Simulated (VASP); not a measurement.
# EuCuO2 (R-3m) in VASP: notebook, part 2 of 2

VASP 6.6.1. The steps go on from the part before.

## 4. Single point, LDA, collinear spin, ferromagnetic start (18.18 Å³/atom)

This run uses another cell than the first one, of 18.18 Å³/atom.

The input, INCAR:

```
SYSTEM = EuCuO2
PREC = Accurate ; ENCUT = 520
EDIFF = 1E-6 ; ISMEAR = -1
SIGMA = 0.03 ; LREAL = .FALSE.
LASPH = .TRUE. ; NELM = 150
ALGO = Normal ; ISIF = 2
LWAVE = .FALSE. ; LCHARG = .FALSE.
ISPIN = 2 ; MAGMOM = 7 0 0 0
LORBIT = 11 ; LMAXMIX = 6
GGA = CA ; NBANDS = 32
```

The input, KPOINTS:

```
Automatic mesh
0
G
  9 9 9
  0 0 0
```

The input, POSCAR:

```
EuCuO2
1.0
    1.8848753590      1.0882332959      5.9090582879
   -1.8848753590      1.0882332959      5.9090582879
    0.0000000000     -2.1764665918      5.9090582879
Eu Cu O
1 1 2
Direct
    0.5000000000      0.5000000000      0.5000000000
    0.0000000000      0.0000000000      0.0000000000
    0.1080000000      0.1080000000      0.1080000000
    0.8920000000      0.8920000000      0.8920000000
```

Potentials or basis: VASP PAW PBE potentials, release 64 (Eu, Cu, O).

Run with:

```console
$ cat potpaw_PBE.64/Eu/POTCAR potpaw_PBE.64/Cu/POTCAR potpaw_PBE.64/O/POTCAR > POTCAR
$ mpirun -np 1 vasp_std > vasp.out
```

OUTCAR:

```text
SYSTEM = EuCuO2
   PREC = Accurate
   ENCUT = 520
   EDIFF = 1E-6
   ISMEAR = -1
   LREAL = .FALSE.
   LASPH = .TRUE.
   NELM = 150
   ISIF = 2
   ISPIN = 2
   LORBIT = 11
   GGA = CA

 ion  position               nearest neighbor table
   1  0.500  0.500  0.500-   3 2.41   4 2.41   3 2.41   3 2.41   4 2.41   4 2.41
   2  0.000  0.000  0.000-   3 1.91   4 1.91
   3  0.108  0.108  0.108-   2 1.91   1 2.41   1 2.41   1 2.41
   4  0.892  0.892  0.892-   2 1.91   1 2.41   1 2.41   1 2.41

  LATTYP: Found a trigonal (rhomboedric) cell.
 ALAT       =     6.2971403569
 COS(alpha) =     0.8208121648

  Lattice vectors:

 A1 = (   1.8848753590,   1.0882332959,   5.9090582879)
[... 1907 lines left out ...]

 POSITION                                       TOTAL-FORCE (eV/Angst)
 -----------------------------------------------------------------------------------
      0.00000      0.00000      8.86359        -0.000000     -0.000000      0.000000
      0.00000      0.00000      0.00000         0.000000     -0.000000      0.000000
      0.00000      0.00000      1.91453        -0.000000      0.000000     -1.243891
      0.00000      0.00000     15.81264        -0.000000     -0.000000      1.243891
 -----------------------------------------------------------------------------------
    total drift:                               -0.000000      0.000000     -0.000000

  FREE ENERGIE OF THE ION-ELECTRON SYSTEM (eV)
  ---------------------------------------------------
  free  energy   TOTEN  =       -35.3292316205 eV

  energy  without entropy=      -35.3093826943  energy(sigma->0) =      -35.31930716

 total charge

# of ion       s       p       d       f       tot
--------------------------------------------------
    1        2.030   5.703   0.440   6.323  14.496
    2        0.411   0.257   9.191   0.000   9.860
    3        1.545   3.382   0.000   0.000   4.927
    4        1.545   3.382   0.000   0.000   4.927
--------------------------------------------------
tot          5.530  12.725   9.631   6.323  34.209

 magnetization (x)

# of ion       s       p       d       f       tot
--------------------------------------------------
    1       -0.007  -0.086   0.050   6.173   6.130
    2        0.000   0.001  -0.110   0.000  -0.108
    3       -0.003  -0.099   0.000   0.000  -0.102
    4       -0.003  -0.099   0.000   0.000  -0.102
--------------------------------------------------
tot         -0.013  -0.283  -0.059   6.173   5.817
```

stdout:

```text
POSCAR found type information on POSCAR EuCuO
 POSCAR found :  3 types and       4 ions
 scaLAPACK will be used
 -----------------------------------------------------------------------------
|                                                                             |
|                                                                             |
|     You enforced a specific xc type in the INCAR file but a different       |
|     I HOPE YOU KNOW WHAT YOU ARE DOING!                                     |
|                                                                             |
 -----------------------------------------------------------------------------

 LDA part: xc-table for (Slater(with rela. corr.)+CA(PZ))
 , standard interpolation
 POSCAR, INCAR and KPOINTS ok, starting setup
 FFT: planning ... GRIDC
 FFT: planning ... GRID_SOFT
 FFT: planning ... GRID
 WAVECAR not read
 entering main loop
```

Wall time 48 min (1 thread of Intel Xeon 8259CL, shared host); peak memory 0.54 GiB.

Results:

```
Free energy                                           : -35.3292 eV
Pressure                                              : -14.1 GPa
Largest force                                         : 1.244 eV/Å
Band gap on the k mesh                                : zero (filled and empty bands overlap)
Net moment                                            : 6.00 μB per cell
Site moments                                          : Eu +6.13; Cu -0.11; O -0.10 μB
Valence electrons inside the program's atomic spheres : Eu 14.50; Cu 9.86; O 4.93
```

Forces in eV/Å, atoms in the order of the input:
```
Eu   0.000  0.000  0.000
Cu   0.000  0.000  0.000
O    0.000  0.000 -1.244
O    0.000  0.000  1.244
```

Caveat: the stress differs along the axes, from -22 to -10 GPa; the PAW data sets were made with another functional, which shifts forces and pressure a little; spin-orbit coupling is left out, which moves the levels of the heavy elements; semilocal functionals describe open f shells poorly, which spoils levels, moments and volumes. The state reached can hang on the start; a lower one may exist.

## 5. Overview

| cell | gap on the mesh (eV) | pressure (GPa) | moment (μB) | largest force (eV/Å) |
| --- | --- | --- | --- | --- |
| a = 5.811 Å, angles 34.8°, 4 atoms | none | 12.0 | 6.00 | 1.04 |
| a = 5.940 Å, angles 34.8°, 4 atoms | none | 2.0 | 6.00 | 1.13 |
| a = 6.297 Å, angles 34.8°, 4 atoms | none | -14.1 | 6.00 | 1.24 |

Alike in all rows: task single point; level LDA; potentials or basis VASP PAW PBE potentials, release 64 (Eu, Cu, O); spin collinear, ferromagnetic start; k mesh 9 × 9 × 9; cutoff (eV) 520; smearing fermi-dirac 0.03 eV.

Caveats: the PAW data sets were made with another functional, which shifts forces and pressure a little; spin-orbit coupling is left out, which moves the levels of the heavy elements; semilocal functionals describe open f shells poorly, which spoils levels, moments and volumes; the stress differs along the axes, from 9 to 14 GPa (at least some runs); the stress differs along the axes, from -3 to 5 GPa (at least some runs); the stress differs along the axes, from -22 to -10 GPa (at least some runs).

Total energies depend on the potentials used, so only differences within one code and one set of settings carry meaning.
